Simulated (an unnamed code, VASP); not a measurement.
**GaN: VASP beside the unnamed code**

One calculation is typed for both programs; each brings its own data sets. How far apart do they land? The cell is taken from a series of runs on this material, whose earlier steps may have relaxed, scaled, displaced or heated it; both programs get it as it stands.

Main program and level: unnamed code; plane waves, with VASP 6.6.1 beside it; PBEsol.

### 1. The starting structure

Symmetry: F-43m, No. 216, cubic system. The conventional cell has a = 4.498 Å, b = 4.498 Å, c = 4.498 Å, α = 90.00°, β = 90.00°, γ = 90.00°. Nearest to Ga lie 4 N at 1.95 Å. Nearest to N lie 4 Ga at 1.95 Å. Farther neighbours and most contacts between anions are not listed.

### 2. VASP: dielectric response, PBEsol

The response to a field tests empty states and converges slowly with the mesh.

Lines of VASP's logs that name or quote its potential files are left out.

File INCAR:

```
SYSTEM = GaN
PREC = Accurate
ENCUT = 520
EDIFF = 1E-08
NELM = 120
ISMEAR = 0
SIGMA = 0.01
LREAL = .FALSE.
ALGO = Normal
GGA = PS
NBANDS = 15
LORBIT = 11
LWAVE = .FALSE.
LCHARG = .FALSE.
ISIF = 2
LEPSILON = .TRUE.
LASPH = .TRUE.
GGA_COMPAT = .FALSE.
EFERMI = MIDGAP
KPAR = 2
```

File POSCAR:

```
GaN
1.0
    0.0000000000      2.2491883003      2.2491883003
    2.2491883003      0.0000000000      2.2491883003
    2.2491883003      2.2491883003      0.0000000000
Ga N
1 1
Direct
    0.0000000000      0.0000000000      0.0000000000
    0.7500000000      0.7500000000      0.7500000000
```

File KPOINTS:

```
Automatic mesh
0
Gamma
9 9 9
0 0 0
```

The projector-augmented-wave data sets are Ga_d and N (PBE family, release 64).

Command:

```
> mpirun -np 2 vasp_std
```

Numbers of over 12 decimals in the logs are rounded to 6 here.

The program printed:

```text
[banner, memory and clock lines left out]
running    2 mpi-ranks, on    1 nodes
 distrk:  each k-point on    1 cores,    2 groups
 distr:  one band on    1 cores,    1 groups

 POSCAR found type information on POSCAR GaN
 POSCAR found :  2 types and       2 ions
|                                                                             |
|               ----> ADVICE to this user running VASP <----                  |
|                                                                             |
|     You enforced a specific xc type in the INCAR file but a different       |
|     [... a line on the potential file left out ...]
|     I HOPE YOU KNOW WHAT YOU ARE DOING!                                     |
|                                                                             |

 LDA part: xc-table for (Slater+PW92), standard interpolation
 POSCAR, INCAR and KPOINTS ok, starting setup
 FFT: planning ... GRIDC
 FFT: planning ... GRID_SOFT
 FFT: planning ... GRID
 WAVECAR not read
 entering main loop
       N       E                     dE             d eps       ncg     rms          rms(c)
DAV:   1     0.779553513858E+02    0.77955E+02   -0.97152E+03  1201   0.218E+03
DAV:   2    -0.927876881051E+01   -0.87234E+02   -0.81781E+02  1218   0.333E+02
DAV:   3    -0.148686112909E+02   -0.55898E+01   -0.55679E+01  1197   0.728E+01
DAV:   4    -0.149377533080E+02   -0.69142E-01   -0.69134E-01  1289   0.865E+00
DAV:   5    -0.149388434423E+02   -0.10901E-02   -0.10901E-02  1296   0.984E-01    0.722E+00
DAV:   6    -0.131530944267E+02    0.17857E+01   -0.44960E+00  1582   0.420E+01    0.265E+00
DAV:   7    -0.131421789956E+02    0.10915E-01   -0.27446E-01  1162   0.610E+00    0.171E+00
DAV:   8    -0.131257487030E+02    0.16430E-01   -0.54510E-02  1295   0.280E+00    0.707E-01
DAV:   9    -0.131222738350E+02    0.34749E-02   -0.12642E-02  1579   0.248E+00    0.176E-01
DAV:  10    -0.131224048852E+02   -0.13105E-03   -0.12661E-03  1291   0.499E-01    0.929E-02
DAV:  11    -0.131223632890E+02    0.41596E-04   -0.14742E-04  1575   0.200E-01    0.462E-03
DAV:  12    -0.131223653349E+02   -0.20459E-05   -0.13622E-05  1246   0.433E-02    0.310E-03
DAV:  13    -0.131223653053E+02    0.29620E-07   -0.43800E-07  1330   0.779E-03    0.117E-03
DAV:  14    -0.131223652767E+02    0.28550E-07   -0.12164E-08  1009   0.103E-03    0.104E-04
DAV:  15    -0.131223652733E+02    0.34438E-08   -0.11663E-09   735   0.364E-04
   1 F= -.13122365E+02 E0= -.13122365E+02  d E =0.000000E+00
 Linear response reoptimize wavefunctions to high precision
DAV:   1    -0.131223652763E+02   -0.30168E-08   -0.23511E-10   854   0.196E-04
DAV:   2    -0.131223652763E+02   -0.35925E-10   -0.87687E-11   693   0.103E-04
 Linear response G [H, r] |phi>, progress :
  Direction:   1
       N       E                     dE             d eps       ncg     rms
RMM:   1    -0.456269493855E+02   -0.45627E+02   -0.36645E+00  1292   0.269E+02
RMM:   2    -0.477627974718E+02   -0.21358E+01   -0.70178E+01  2057   0.587E+01
RMM:   3    -0.494269139803E+02   -0.16641E+01   -0.26184E+00  2134   0.169E+01
RMM:   4    -0.495966530863E+02   -0.16974E+00   -0.43420E-01  2277   0.359E+00
RMM:   5    -0.495718241066E+02    0.24829E-01    0.58446E-03  2331   0.764E-01
RMM:   6    -0.495744801688E+02   -0.26561E-02   -0.96114E-03  2344   0.216E-01
RMM:   7    -0.495735076178E+02    0.97255E-03    0.96126E-04  2396   0.680E-02
RMM:   8    -0.495739023433E+02   -0.39473E-03   -0.28690E-03  2381   0.223E-02
RMM:   9    -0.495736322033E+02    0.27014E-03   -0.15739E-04  2360   0.870E-03
RMM:  10    -0.495736575292E+02   -0.25326E-04   -0.40920E-04  2276   0.450E-03
RMM:  11    -0.495736181984E+02    0.39331E-04   -0.15964E-05  2063   0.320E-03
RMM:  12    -0.495736209664E+02   -0.27680E-05   -0.42086E-05  1887   0.264E-03
RMM:  13    -0.495736161771E+02    0.47893E-05   -0.80685E-06  1659   0.264E-03
RMM:  14    -0.495736174058E+02   -0.12287E-05   -0.81162E-05  1453   0.267E-03
RMM:  15    -0.495736167810E+02    0.62478E-06   -0.13793E-04  1316   0.258E-03
 Linear response G [H, r] |phi>, progress :
  Direction:   2
       N       E                     dE             d eps       ncg     rms
RMM:   1    -0.459060079907E+02   -0.45906E+02   -0.31460E+01  1278   0.267E+02
RMM:   2    -0.480086266840E+02   -0.21026E+01   -0.61306E+01  2046   0.586E+01
RMM:   3    -0.500080245389E+02   -0.19994E+01   -0.26422E+00  2122   0.173E+01
RMM:   4    -0.501706232220E+02   -0.16260E+00   -0.42705E-01  2276   0.361E+00
RMM:   5    -0.501463342155E+02    0.24289E-01    0.70288E-03  2322   0.782E-01
RMM:   6    -0.501490116111E+02   -0.26774E-02   -0.96705E-03  2331   0.222E-01
RMM:   7    -0.501480376749E+02    0.97394E-03    0.95925E-04  2368   0.706E-02
RMM:   8    -0.501484316961E+02   -0.39402E-03   -0.28748E-03  2381   0.235E-02
[...]
LRF_COMMUTATOR internal error: the vector H(1)-e(1) S(1) |phi(0)> is not orthog
 onal to |phi(0)> (1.021281581046196E-004,1.609823385706477E-015)
 LRF_COMMUTATOR internal error: the vector H(1)-e(1) S(1) |phi(0)> is not orthog
 onal to |phi(0)> (1.003615193646556E-004,-4.073130721593543E-015)
 LRF_COMMUTATOR internal error: the vector H(1)-e(1) S(1) |phi(0)> is not orthog
 onal to |phi(0)> (-1.013505507466705E-004,1.173366959150712E-014)
 LRF_COMMUTATOR internal error: the vector H(1)-e(1) S(1) |phi(0)> is not orthog
[...]
RMM:   6    -0.387560893541E+00   -0.16948E-06   -0.93612E-07  2267   0.722E-03
RMM:   7    -0.387560912261E+00   -0.18719E-07   -0.11455E-07  2181   0.235E-03
RMM:   8    -0.387560914705E+00   -0.24440E-08   -0.20593E-08  1957   0.842E-04
 change of polarisation eV/A/(eV/A) component  1 :     0.775     0.333     0.083
 dielectric tensor                  component  1 :     7.164     2.644     0.660
 Linear response to external field (no local field effect), progress :
  Direction:   2
       N       E                     dE             d eps       ncg     rms          rms(c)
RMM:   1    -0.558006870182E-01   -0.55801E-01    0.20182E+00  1141   0.776E+00
RMM:   2    -0.391344848883E+00   -0.33554E+00   -0.33574E-02  2161   0.157E+00
RMM:   3    -0.393211007989E+00   -0.18662E-02   -0.46790E-03  2212   0.371E-01
RMM:   4    -0.393234438373E+00   -0.23430E-04   -0.11384E-04  2240   0.886E-02
RMM:   5    -0.393235949852E+00   -0.15115E-05   -0.81544E-06  2253   0.234E-02
RMM:   6    -0.393236134879E+00   -0.18503E-06   -0.83376E-07  2255   0.712E-03
RMM:   7    -0.393236139614E+00   -0.47352E-08   -0.14738E-08  2195   0.234E-03
 change of polarisation eV/A/(eV/A) component  2 :     0.333     0.786    -0.104
 dielectric tensor                  component  2 :     2.644     7.254    -0.826
 Linear response to external field (no local field effect), progress :
  Direction:   3
       N       E                     dE             d eps       ncg     rms          rms(c)
RMM:   1    -0.613912649734E-01   -0.61391E-01    0.88220E-01  1153   0.621E+00
RMM:   2    -0.215096225060E+00   -0.15370E+00   -0.25279E-02  2164   0.138E+00
RMM:   3    -0.216557129476E+00   -0.14609E-02   -0.25461E-03  2130   0.362E-01
RMM:   4    -0.216672927310E+00   -0.11580E-03   -0.20827E-04  2219   0.102E-01
RMM:   5    -0.216683105542E+00   -0.10178E-04   -0.15809E-05  2201   0.237E-02
RMM:   6    -0.216683200665E+00   -0.95123E-07   -0.11121E-06  2214   0.692E-03
RMM:   7    -0.216683212512E+00   -0.11848E-07   -0.13548E-07  2086   0.205E-03
RMM:   8    -0.216683211709E+00    0.80334E-09   -0.26740E-08  1809   0.693E-04
 change of polarisation eV/A/(eV/A) component  3 :     0.083    -0.104     0.433
 dielectric tensor                  component  3 :     0.662    -0.826     4.446
 Linear response to external field, progress :
  Direction:   1
       N       E                     dE             d eps       ncg     rms          rms(c)
RMM:   1    -0.563978161003E-01   -0.56398E-01    0.16727E+00  4077   0.734E+00
RMM:   2    -0.330642177160E+00   -0.27424E+00   -0.31196E-02  7736   0.151E+00    0.880E-01
RMM:   3    -0.328143793245E+00    0.24984E-02   -0.44559E-03  7597   0.558E-01    0.511E-01
RMM:   4    -0.341921646623E+00   -0.13778E-01   -0.39190E-03  7610   0.564E-01    0.374E-02
RMM:   5    -0.342093898965E+00   -0.17225E-03   -0.18643E-04  7864   0.128E-01    0.291E-02
RMM:   6    -0.342477130020E+00   -0.38323E-03   -0.10551E-05  7527   0.388E-02    0.747E-03
RMM:   7    -0.342639102870E+00   -0.16197E-03    0.19401E-06  7800   0.115E-02    0.176E-03
RMM:   8    -0.342628394059E+00    0.10709E-04    0.71435E-08  7870   0.377E-03    0.355E-04
RMM:   9    -0.342636939890E+00   -0.85458E-05    0.17331E-07  7847   0.930E-04    0.121E-04
RMM:  10    -0.342636042691E+00    0.89720E-06   -0.43068E-08  7825   0.341E-04    0.390E-05
RMM:  11    -0.342635266241E+00    0.77645E-06   -0.10158E-08  5950   0.103E-04    0.158E-05
RMM:  12    -0.342635461558E+00   -0.19532E-06   -0.61086E-08  3302   0.598E-05    0.311E-06
 change of polarisation eV/A/(eV/A) component  1 :     0.642     0.144     0.074
 dielectric tensor                  component  1 :     6.107     1.146     0.585
 Linear response to external field, progress :
  Direction:   2
       N       E                     dE             d eps       ncg     rms          rms(c)
RMM:   1    -0.563390707510E-01   -0.56339E-01    0.16733E+00  4077   0.734E+00
RMM:   2    -0.330668051476E+00   -0.27433E+00   -0.31131E-02  7740   0.151E+00    0.880E-01
RMM:   3    -0.328144339820E+00    0.25237E-02   -0.44357E-03  7598   0.558E-01    0.511E-01
RMM:   4    -0.341920042558E+00   -0.13776E-01   -0.39164E-03  7613   0.564E-01    0.374E-02
RMM:   5    -0.342092485686E+00   -0.17244E-03   -0.17808E-04  7861   0.128E-01    0.291E-02
RMM:   6    -0.342477898245E+00   -0.38541E-03   -0.12284E-05  7528   0.389E-02    0.743E-03
RMM:   7    -0.342640337362E+00   -0.16244E-03    0.75377E-07  7799   0.117E-02    0.175E-03
RMM:   8    -0.342628613409E+00    0.11724E-04   -0.14076E-07  7870   0.376E-03    0.367E-04
RMM:   9    -0.342636694247E+00   -0.80808E-05    0.13079E-07  7835   0.936E-04    0.133E-04
RMM:  10    -0.342636222628E+00    0.47162E-06   -0.56235E-08  7811   0.353E-04    0.411E-05
RMM:  11    -0.342635357139E+00    0.86549E-06   -0.53523E-08  6082   0.106E-04    0.166E-05
RMM:  12    -0.342635548379E+00   -0.19124E-06   -0.76006E-08  3383   0.599E-05    0.306E-06
 change of polarisation eV/A/(eV/A) component  2 :     0.133     0.642     0.062
 dielectric tensor                  component  2 :     1.055     6.107     0.496
 Linear response to external field, progress :
  Direction:   3
       N       E                     dE             d eps       ncg     rms          rms(c)
RMM:   1    -0.572752615136E-01   -0.57275E-01    0.16639E+00  4076   0.733E+00
RMM:   2    -0.330638014516E+00   -0.27336E+00   -0.31221E-02  7737   0.151E+00    0.880E-01
RMM:   3    -0.328144187837E+00    0.24938E-02   -0.44601E-03  7594   0.558E-01    0.511E-01
RMM:   4    -0.341920707854E+00   -0.13777E-01   -0.39144E-03  7609   0.564E-01    0.374E-02
RMM:   5    -0.342093890990E+00   -0.17318E-03   -0.18814E-04  7863   0.128E-01    0.291E-02
RMM:   6    -0.342477728226E+00   -0.38384E-03   -0.10691E-05  7535   0.388E-02    0.745E-03
RMM:   7    -0.342639462999E+00   -0.16173E-03    0.11693E-06  7801   0.115E-02    0.176E-03
RMM:   8    -0.342628341613E+00    0.11121E-04   -0.39523E-08  7867   0.378E-03    0.363E-04
RMM:   9    -0.342637112353E+00   -0.87707E-05    0.12812E-07  7830   0.930E-04    0.118E-04
RMM:  10    -0.342636138549E+00    0.97380E-06   -0.71256E-08  7828   0.338E-04    0.394E-05
RMM:  11    -0.342635351531E+00    0.78702E-06   -0.75788E-08  5937   0.101E-04    0.156E-05
RMM:  12    -0.342635545297E+00   -0.19377E-06   -0.90229E-08  3301   0.585E-05    0.297E-06
 change of polarisation eV/A/(eV/A) component  3 :     0.104     0.114     0.642
 dielectric tensor                  component  3 :     0.826     0.905     6.107
 Born effective charges drift removed
```

Hardware: 2 MPI ranks of Intel Xeon Platinum 8488C (Sapphire Rapids), shared host.

From OUTCAR (step 2):

```text
ion  position               nearest neighbor table
   1  0.000  0.000  0.000-   2 1.95   2 1.95   2 1.95   2 1.95
   2  0.750  0.750  0.750-   1 1.95   1 1.95   1 1.95   1 1.95

  LATTYP: Found a face centered cubic cell.
 ALAT       =     4.4983766006

 Subroutine GETGRP returns: Found 24 space group operations
 (whereof 24 operations were pure point group operations)

The static configuration has the point symmetry T_d .

 Found     35 irreducible k-points:

   k-points           NKPTS =     35   k-points in BZ     NKDIM =     35   number of bands    NBANDS=     15

   dimension x,y,z NGX =    24 NGY =   24 NGZ =   24
   dimension x,y,z NGXF=    48 NGYF=   48 NGZF=   48

   ENCUT  =  520.0 eV  38.22 Ry    6.18 a.u.   5.91  5.91  5.91*2*pi/ulx,y,z

   NELECT =      18.0000    total number of electrons

 k-points in reciprocal lattice and weights: Automatic mesh
   0.00000000  0.00000000  0.00000000       0.001
   0.11111111  0.00000000  0.00000000       0.011
   0.22222222  0.00000000  0.00000000       0.011
   0.33333333  0.00000000  0.00000000       0.011
   0.44444444  0.00000000  0.00000000       0.011
   0.11111111  0.11111111  0.00000000       0.008
   0.22222222  0.11111111  0.00000000       0.033
   0.33333333  0.11111111  0.00000000       0.033
   0.44444444  0.11111111  0.00000000       0.033
[...]
-0.33333333  0.44444444  0.11111111       0.033
  -0.33333333  0.44444444  0.22222222       0.033

 average (electrostatic) potential at core
       1 -63.2777       2 -62.1271

  Total       -0.0360816     -0.0360816     -0.0360816      0.0000000      0.0000000      0.0000000
  in kB       -2.5403205     -2.5403205     -2.5403205      0.0000000      0.0000000      0.0000000
  external PRESSURE =      -2.5403205 kB  Pullay stress =       0.0000000 kB

  energy-cutoff  :      520.00
  volume of cell :       22.76
      direct lattice vectors                 reciprocal lattice vectors
     0.000000000  2.249188300  2.249188300    -0.222302419  0.222302419  0.222302419
     2.249188300  0.000000000  2.249188300     0.222302419 -0.222302419  0.222302419
     2.249188300  2.249188300  0.000000000     0.222302419  0.222302419 -0.222302419

 POSITION                                       TOTAL-FORCE (eV/Angst)
 -----------------------------------------------------------------------------------
      0.00000      0.00000      0.00000        -0.000000     -0.000000     -0.000000
      3.37378      3.37378      3.37378         0.000000      0.000000      0.000000
 -----------------------------------------------------------------------------------
    total drift:                               -0.000002     -0.000002     -0.000002

 MACROSCOPIC STATIC DIELECTRIC TENSOR (including local field effects in DFT)
 ------------------------------------------------------
           6.106660     0.000000     0.000000
           0.000000     6.106660    -0.000000
           0.000000     0.000000     6.106660
 ------------------------------------------------------

 PIEZOELECTRIC TENSOR (including local field effects)  for field in x, y, z        (C/m^2)
          XX          YY          ZZ          XY          YZ          ZX
  --------------------------------------------------------------------------------
  x     0.00000    -0.00000    -0.00000     0.00000     1.01809     0.00000
  y     0.00000     0.00000     0.00000     0.00000     0.00000     1.01809
  z    -0.00000    -0.00000     0.00000     1.01809     0.00000     0.00000

 BORN EFFECTIVE CHARGES (including local field effects) (in |e|, cummulative output)
 ---------------------------------------------------------------------------------
 ion    1
    1     2.65476    -0.00000     0.00000
    2     0.00000     2.65476     0.00000
    3    -0.00000     0.00000     2.65476
 ion    2
    1    -2.65476     0.00000    -0.00000
    2     0.00000    -2.65476     0.00000
    3     0.00000    -0.00000    -2.65476
```

The dielectric response converges more slowly with the mesh than energies do, so tensor and charges may still move on a finer one.

[end of part 1 of 2]

[Lines on the potential files, build, host, timing and source positions are cut from VASP's logs without a mark.]

[Logs are printed without paths, hosts, clocks, repeated set-up lines and the standing remarks that a program may print on its own settings, such as how far it seeks lower states.]

[Hosts, paths, dates, database ids (printed as entryN), source tags and the programs' standing remarks are cut or masked in the printed files.]

[VASP runs that did not converge can be left out without a line of their own.]
